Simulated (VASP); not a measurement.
# ScIn (P4/mmm) in VASP: further runs, part 3 of 3

VASP 6.6.1. The steps go on from the part before.

## (5) Relaxation of cell and atoms, PBEsol, target pressure 20 GPa, at which the enthalpy is minimised

INCAR reads:

```
SYSTEM = ScIn
PREC = Accurate
ENCUT = 600
EDIFF = 1E-6
ISMEAR = 0
SIGMA = 0.05
LREAL = .FALSE.
LASPH = .TRUE.
NELM = 60
ALGO = Normal
ISIF = 3
LWAVE = .FALSE.
LCHARG = .FALSE.
GGA = PS
IBRION = 2
NSW = 80
EDIFFG = -0.001
PSTRESS = 200.0
```

KPOINTS reads:

```
regular mesh
0
G
  7 7 5
  0 0 0
```

POSCAR reads:

```
ScIn
1.0
    3.1949440000      0.0000000000      0.0000000000
    0.0000000000      3.1949440000      0.0000000000
    0.0000000000      0.0000000000      4.3797350000
Sc In
1 1
Direct
    0.0000000000      0.0000000000      0.0000000000
    0.5000000000      0.5000000000      0.5000000000
```

Potentials or basis: VASP PAW PBE potentials, release 64 (Sc_sv, In_d).

Command:

```bash
$ cat potpaw_PBE.64/Sc_sv/POTCAR potpaw_PBE.64/In_d/POTCAR > POTCAR
$ mpirun -np 1 vasp_std > vasp.out
```

OUTCAR:

```text
SYSTEM = ScIn
   PREC = Accurate
   ENCUT = 600
   EDIFF = 1E-6
   ISMEAR = 0
   LREAL = .FALSE.
   LASPH = .TRUE.
   NELM = 60
   ISIF = 3
   GGA = PS
   IBRION = 2
   NSW = 80
   EDIFFG = -0.001
   PSTRESS = 200.0

 ion  position               nearest neighbor table
   1  0.000  0.000  0.000-   2 3.15   2 3.15   2 3.15   2 3.15   2 3.15   2 3.15   2 3.15   2 3.15

   2  0.500  0.500  0.500-   1 3.15   1 3.15   1 3.15   1 3.15   1 3.15   1 3.15   1 3.15   1 3.15

  LATTYP: Found a simple tetragonal cell.
 ALAT       =     3.1949440000
 C/A-ratio  =     1.3708331038

  Lattice vectors:

 A1 = (   3.1949440000,   0.0000000000,   0.0000000000)
 A2 = (   0.0000000000,   3.1949440000,   0.0000000000)
 A3 = (   0.0000000000,   0.0000000000,   4.3797350000)

Analysis of symmetry for initial positions (statically):
=====================================================================
 Subroutine PRICEL returns:
 Original cell was already a primitive cell.

 Routine SETGRP: Setting up the symmetry group for a
 simple tetragonal supercell.

 Subroutine GETGRP returns: Found 16 space group operations
 (whereof 16 operations were pure point group operations)
 out of a pool of 16 trial point group operations.

The static configuration has the point symmetry D_4h.

Analysis of symmetry for dynamics (positions and initial velocities):
=====================================================================
 Subroutine PRICEL returns:
 Original cell was already a primitive cell.

 Routine SETGRP: Setting up the symmetry group for a
 simple tetragonal supercell.

 Subroutine GETGRP returns: Found 16 space group operations
 (whereof 16 operations were pure point group operations)
 out of a pool of 16 trial point group operations.

The dynamic configuration has the point symmetry D_4h.

 Subroutine INISYM returns: Found 16 space group operations
 (whereof 16 operations are pure point group operations),
 and found     1 'primitive' translations

----------------------------------------------------------------------------------------

                                     Primitive cell

  volume of cell :      44.7069

  direct lattice vectors                    reciprocal lattice vectors
     3.194944000  0.000000000  0.000000000     0.312994531  0.000000000  0.000000000
     0.000000000  3.194944000  0.000000000     0.000000000  0.312994531  0.000000000
     0.000000000  0.000000000  4.379735000     0.000000000  0.000000000  0.228324316

  length of vectors
     3.194944000  3.194944000  4.379735000     0.312994531  0.312994531  0.228324316

  position of ions in fractional coordinates (direct lattice)
     0.000000000  0.000000000  0.000000000
     0.500000000  0.500000000  0.500000000

  ion indices of the primitive-cell ions
   primitive index   ion index
                 1           1
                 2           2

----------------------------------------------------------------------------------------

 KPOINTS: regular mesh

Automatic generation of k-mesh.
 Grid dimensions read from file:
 generate k-points for:    7    7    5

 Generating k-lattice:

  Cartesian coordinates                     Fractional coordinates (reciprocal lattice)
     0.044713504  0.000000000  0.000000000     0.142857143  0.000000000  0.000000000
[... 45 lines left out ...]
   dimension x,y,z NGXF=    56 NGYF=   56 NGZF=   72
   ions per type =               1   1
   NGX,Y,Z   is equivalent  to a cutoff of  14.57, 14.57, 13.66 a.u.
   NGXF,Y,Z  is equivalent  to a cutoff of  29.14, 29.14, 27.33 a.u.
 SYSTEM =  ScIn
   PREC   = accura    normal or accurate (medium, high low for compatibility)
   ISTART =      0    job   : 0-new  1-cont  2-samecut
   ICHARG =      2    charge: 1-file 2-atom 10-const
   ISPIN  =      1    spin polarized calculation?
   LNONCOLLINEAR =      F non collinear calculations
   LSORBIT =      F    spin-orbit coupling
   LASPH  =      T    aspherical Exc in radial PAW
   ENCUT  =  600.0 eV  44.10 Ry    6.64 a.u.   6.38  6.38  8.75*2*pi/ulx,y,z
   NELM   =     60;   NELMIN=  2; NELMDL= -5     # of ELM steps
   EDIFF  = 0.1E-05   stopping-criterion for ELM
   LREAL  =      F    real-space projection
   EDIFFG = -.1E-02   stopping-criterion for IOM
   NSW    =     80    number of steps for IOM
   IBRION =      2    ionic relax: 0-MD 1-quasi-New 2-CG
   NFREE  =      1    steps in history (QN), initial steepest desc. (CG)
   ISIF   =      3    stress and relaxation
   ISYM   =      2    0-nonsym 1-usesym 2-fastsym
   POTIM  = 0.5000    time-step for ionic-motion
   TEBEG  =    0.0;   TEEND  =   0.0 temperature during run
   PSTRESS=  200.0 pullay stress
   NELECT =      24.0000    total number of electrons
   NUPDOWN=      -1.0000    fix difference up-down
   EMIN   =  10.00;   EMAX   =-10.00  energy-range for DOS
   EFERMI =   0.00;   METHOD = LEGACY
   ISMEAR =     0;   SIGMA  =   0.05  broadening in eV -4-tet -1-fermi 0-gaus
   EFERMI_NEDOS =   21; number of points for ismear=-14 and -15
   IALGO  =     38    algorithm
   IMIX   =      4    mixing-type and parameters
     AMIX     =   0.40;   BMIX     =  1.00
     AMIX_MAG =   1.60;   BMIX_MAG =  1.00
  volume/ion in A,a.u.               =      22.35       150.85
  Fermi-wavevector in a.u.,A,eV,Ry     =   1.330517  2.514313 24.086065  1.770276
  Thomas-Fermi vector in A             =   2.459598
   LORBIT       =      0    0 simple, 1 ext, 2 COOP (PROOUT), +10 PAW based schemes
   GGA     = PS    functional components
   LHFCALC =     F    Hartree Fock is set to
   AEXX    =    0.0000 exact exchange contribution
   IVDW    =     0    specifies the selected vdW correction
   LEPSILON=     F    determine dielectric tensor
   LRPA    =     F    only Hartree local field effects (RPA)
 conjugate gradient relaxation of ions
 non-spin polarized calculation
 Gauss-broadening in eV      SIGMA  =   0.05
  energy-cutoff  :      600.00
  volume of cell :       44.71
 maximum number of plane-waves:      1503
 NGX is ok and might be reduce to    28
   NGX = 13   NGY = 13   NGZ = 17

--------------------------------------- Ionic step        1  -------------------------------------------

 number of electron      23.9999992 magnetization

 Free energy of the ion-electron system (eV)
  ---------------------------------------------------
  ext. energy  EPLUGINS =         0.00000000
  ---------------------------------------------------
  free energy    TOTEN  =       -10.56799278 eV

  energy without entropy =      -10.56561373  energy(sigma->0) =      -10.56680326

------------------------ aborting loop because EDIFF is reached ----------------------------------------

  FORCE on cell =-STRESS in cart. coord.  units (eV):
  Direction    XX          YY          ZZ          XY          YZ          ZX
  --------------------------------------------------------------------------------------
  -------------------------------------------------------------------------------------
  Total       -0.5873617     -0.5873617     -0.9765086      0.0000000      0.0000000     -0.0000000
  in kB      -21.0495042    -21.0495042    -34.9955077      0.0000000      0.0000000     -0.0000000
  external PRESSURE =    -225.6981720 kB  Pullay stress =     200.0000000 kB
[... 25 lines left out ...]
--------------------------------------- Ionic step        2  -------------------------------------------

 number of electron      24.0000003 magnetization

 E-fermi :  12.3944     XC(G=0): -13.3409

 val. band max:       12.3879039525   @ k =   0.4286   0.0000   0.2000
 cond. band min:      12.4023327924   @ k =   0.1429   0.1429   0.0000
 fundamental gap:      0.0144288399
 Fermi energy:        12.3944300443

 k-point     1 :       0.0000    0.0000    0.0000
  band No.  band energies     occupation
      1     -35.8017      2.00000
      2     -14.7661      2.00000
      3     -14.0615      2.00000
      4     -14.0615      2.00000
      5      -3.6414      2.00000
      6      -3.1861      2.00000
[... 518 lines left out ...]
  energy  without entropy=      -10.2621965859  energy(sigma->0) =      -10.26361002

  enthalpy is  TOTEN    =        -5.7050084141 eV   P V=        4.5600150431

[... ionic steps 4 to 21 ...]

--------------------------------------- Ionic step       22  -------------------------------------------

 number of electron      24.0000002 magnetization

------------------------ aborting loop because EDIFF is reached ----------------------------------------
[... 71 lines left out ...]
--------------------------------------- Ionic step       24  -------------------------------------------

 number of electron      24.0000002 magnetization

 Free energy of the ion-electron system (eV)
  ---------------------------------------------------
  ext. energy  EPLUGINS =         0.00000000
  ---------------------------------------------------
  free energy    TOTEN  =       -10.19949755 eV

  energy without entropy =      -10.19731599  energy(sigma->0) =      -10.19840677

 E-fermi :   8.9111     XC(G=0): -11.8424

 val. band max:        8.9062227522   @ k =   0.4286   0.0000   0.4000
 cond. band min:       8.9174152451   @ k =   0.1429   0.1429   0.0000
 fundamental gap:      0.0111924928
 Fermi energy:         8.9111469428

 k-point     1 :       0.0000    0.0000    0.0000
  band No.  band energies     occupation
      1     -39.9950      2.00000
      2     -18.8257      2.00000
      3     -18.4988      2.00000
      4     -18.4988      2.00000
      5      -6.0300      2.00000
      6      -5.7044      2.00000
[... 480 lines left out ...]
  energy  without entropy=      -10.1973159903  energy(sigma->0) =      -10.19840677

  enthalpy is  TOTEN    =        -5.7091251970 eV   P V=        4.4903723501

 reached required accuracy - stopping structural energy minimisation
```

OSZICAR:

```text
N       E                     dE             d eps       ncg     rms          rms(c)
DAV:   1     0.213324202015E+03    0.21332E+03   -0.12900E+04   960   0.206E+03
DAV:   2    -0.192928770498E-01   -0.21334E+03   -0.21176E+03   960   0.495E+02
DAV:   3    -0.114880168111E+02   -0.11469E+02   -0.11434E+02  1400   0.136E+02
DAV:   4    -0.117936650327E+02   -0.30565E+00   -0.30277E+00  1168   0.238E+01
[... 150 lines left out ...]
DAV:   1    -0.101994999140E+02    0.16479E-04   -0.24461E-06   816   0.292E-02    0.156E-03
DAV:   2    -0.101994998886E+02    0.25362E-07   -0.15655E-07   488   0.651E-03
  23 F= -.57091252E+01 E0= -.57080344E+01  d E =-.482994E-06
       N       E                     dE             d eps       ncg     rms          rms(c)
DAV:   1    -0.101994975419E+02    0.23720E-05   -0.97314E-08   480   0.603E-03    0.336E-04
DAV:   2    -0.101994975471E+02   -0.51955E-08   -0.43867E-08   480   0.345E-03
  24 F= -.57091252E+01 E0= -.57080344E+01  d E =-.478228E-06
```

Wall time 3.9 min (1 thread of Intel Xeon Platinum 8124M at 3.00GHz (Skylake/Cascade Lake), shared host); peak memory 0.2 GiB.

What came out:

* Free energy: -10.1995 eV
* Relaxed volume: 17.99 Å³/atom
* Relaxed cell: a = 2.967 Å, b = 2.967 Å, c = 4.086 Å, α = 90.00°, β = 90.00°, γ = 90.00°
* Space group after relaxing (to 0.1 Å): P4/mmm (No. 123)
* Energy change on relaxing (the run minimises the enthalpy): +184.2 meV/atom
* Ionic steps: 24
* Pressure after relaxing: 20.0 GPa
* Band gap on the k mesh: zero (bands 12 and 13 overlap by 0.44 eV)

Step by step:
| step | energy change (eV) | largest force (eV/Å) | pressure (GPa) | volume (Å³) |
| --- | --- | --- | --- | --- |
| 1 | 0.0000 | 0.0000 | -2.57 | 44.71 |
| 2 | 3.0083 | 0.0000 | 91.19 | 27.27 |
| 3 | 0.3030 | 0.0000 | 17.79 | 36.53 |
| 4 | 0.3498 | 0.0000 | 19.42 | 36.13 |
| 5 | 0.3695 | 0.0000 | 20.05 | 35.97 |
| 6 | 0.3698 | 0.0000 | 20.10 | 35.96 |
| 7 | 0.3708 | 0.0000 | 20.10 | 35.95 |
| 8 | 0.3741 | 0.0000 | 20.14 | 35.93 |
| 9 | 0.3712 | 0.0000 | 20.08 | 35.95 |
| 10 | 0.3716 | 0.0000 | 20.11 | 35.95 |
| 11 | 0.3714 | 0.0000 | 20.10 | 35.95 |
| 12 | 0.3593 | 0.0000 | 19.71 | 36.05 |
| 13 | 0.3687 | 0.0000 | 20.03 | 35.97 |
| 14 | 0.3680 | 0.0000 | 19.99 | 35.98 |
| 15 | 0.3683 | 0.0000 | 19.96 | 35.97 |
| 16 | 0.3685 | 0.0000 | 19.96 | 35.97 |
| 17 | 0.3686 | 0.0000 | 20.00 | 35.97 |
| 18 | 0.3685 | 0.0000 | 20.00 | 35.97 |
| 19 | 0.3682 | 0.0000 | 19.99 | 35.97 |
| 20 | 0.3684 | 0.0000 | 20.00 | 35.97 |
| 21 | 0.3684 | 0.0000 | 20.00 | 35.97 |
| 22 | 0.3685 | 0.0000 | 20.00 | 35.97 |
| 23 | 0.3685 | 0.0000 | 20.00 | 35.97 |
| 24 | 0.3685 | 0.0000 | 20.01 | 35.97 |

Final structure:
```yaml
crystal:
  lattice:
    - [2.96709, 0.00000, 0.00000]
    - [0.00000, 2.96709, 0.00000]
    - [0.00000, 0.00000, 4.08603]
  atoms:
    - { symbol: Sc, position: [0.00000, 0.00000, 0.00000] }
    - { symbol: In, position: [0.50000, 0.50000, 0.50000] }
```

Levels at points of the mesh, in eV from the Fermi level:
| k point | band 8 | band 9 | band 10 | band 11 | band 12 | band 13 | band 14 | band 15 | band 16 |
| --- | --- | --- | --- | --- | --- | --- | --- | --- | --- |
| (0.00, 0.00, 0.00) | -14.20 | -14.06 | -9.77 | -0.94 | -0.23 | -0.08 | 3.18 | 3.18 | 4.13 |

Caveat: the cell is relaxed towards a set pressure, so the run minimises the enthalpy, not the energy; the volume moved by over 15 % at a fixed basis, so the end points are rough; the PAW data sets were made with another functional, which shifts forces and pressure a little; spin-orbit coupling is left out, which moves the levels of the heavy elements.

## (6) The runs side by side

| cell | gap on the mesh (eV) | pressure (GPa) |
| --- | --- | --- |
| relaxed | none | 0.0 |
| relaxed to 5 GPa | none | 5.0 |
| relaxed to 10 GPa | none | 10.0 |
| relaxed to 20 GPa | none | 20.0 |

Alike in all rows: task relaxation of cell and atoms; level PBEsol; potentials or basis VASP PAW PBE potentials, release 64 (Sc_sv, In_d); no spin polarisation; k mesh 7 × 7 × 5; cutoff (eV) 600; smearing gaussian 0.05 eV.

Caveats: the PAW data sets were made with another functional, which shifts forces and pressure a little; spin-orbit coupling is left out, which moves the levels of the heavy elements; the cell is relaxed towards a set pressure, so the run minimises the enthalpy, not the energy (at least some runs); the volume moved by over 15 % at a fixed basis, so the end points are rough (at least some runs).

Total energies depend on the potentials used, so only differences within one code and one set of settings carry meaning.

The gap in the log of VASP goes by the Fermi energy; the results here count the filled bands.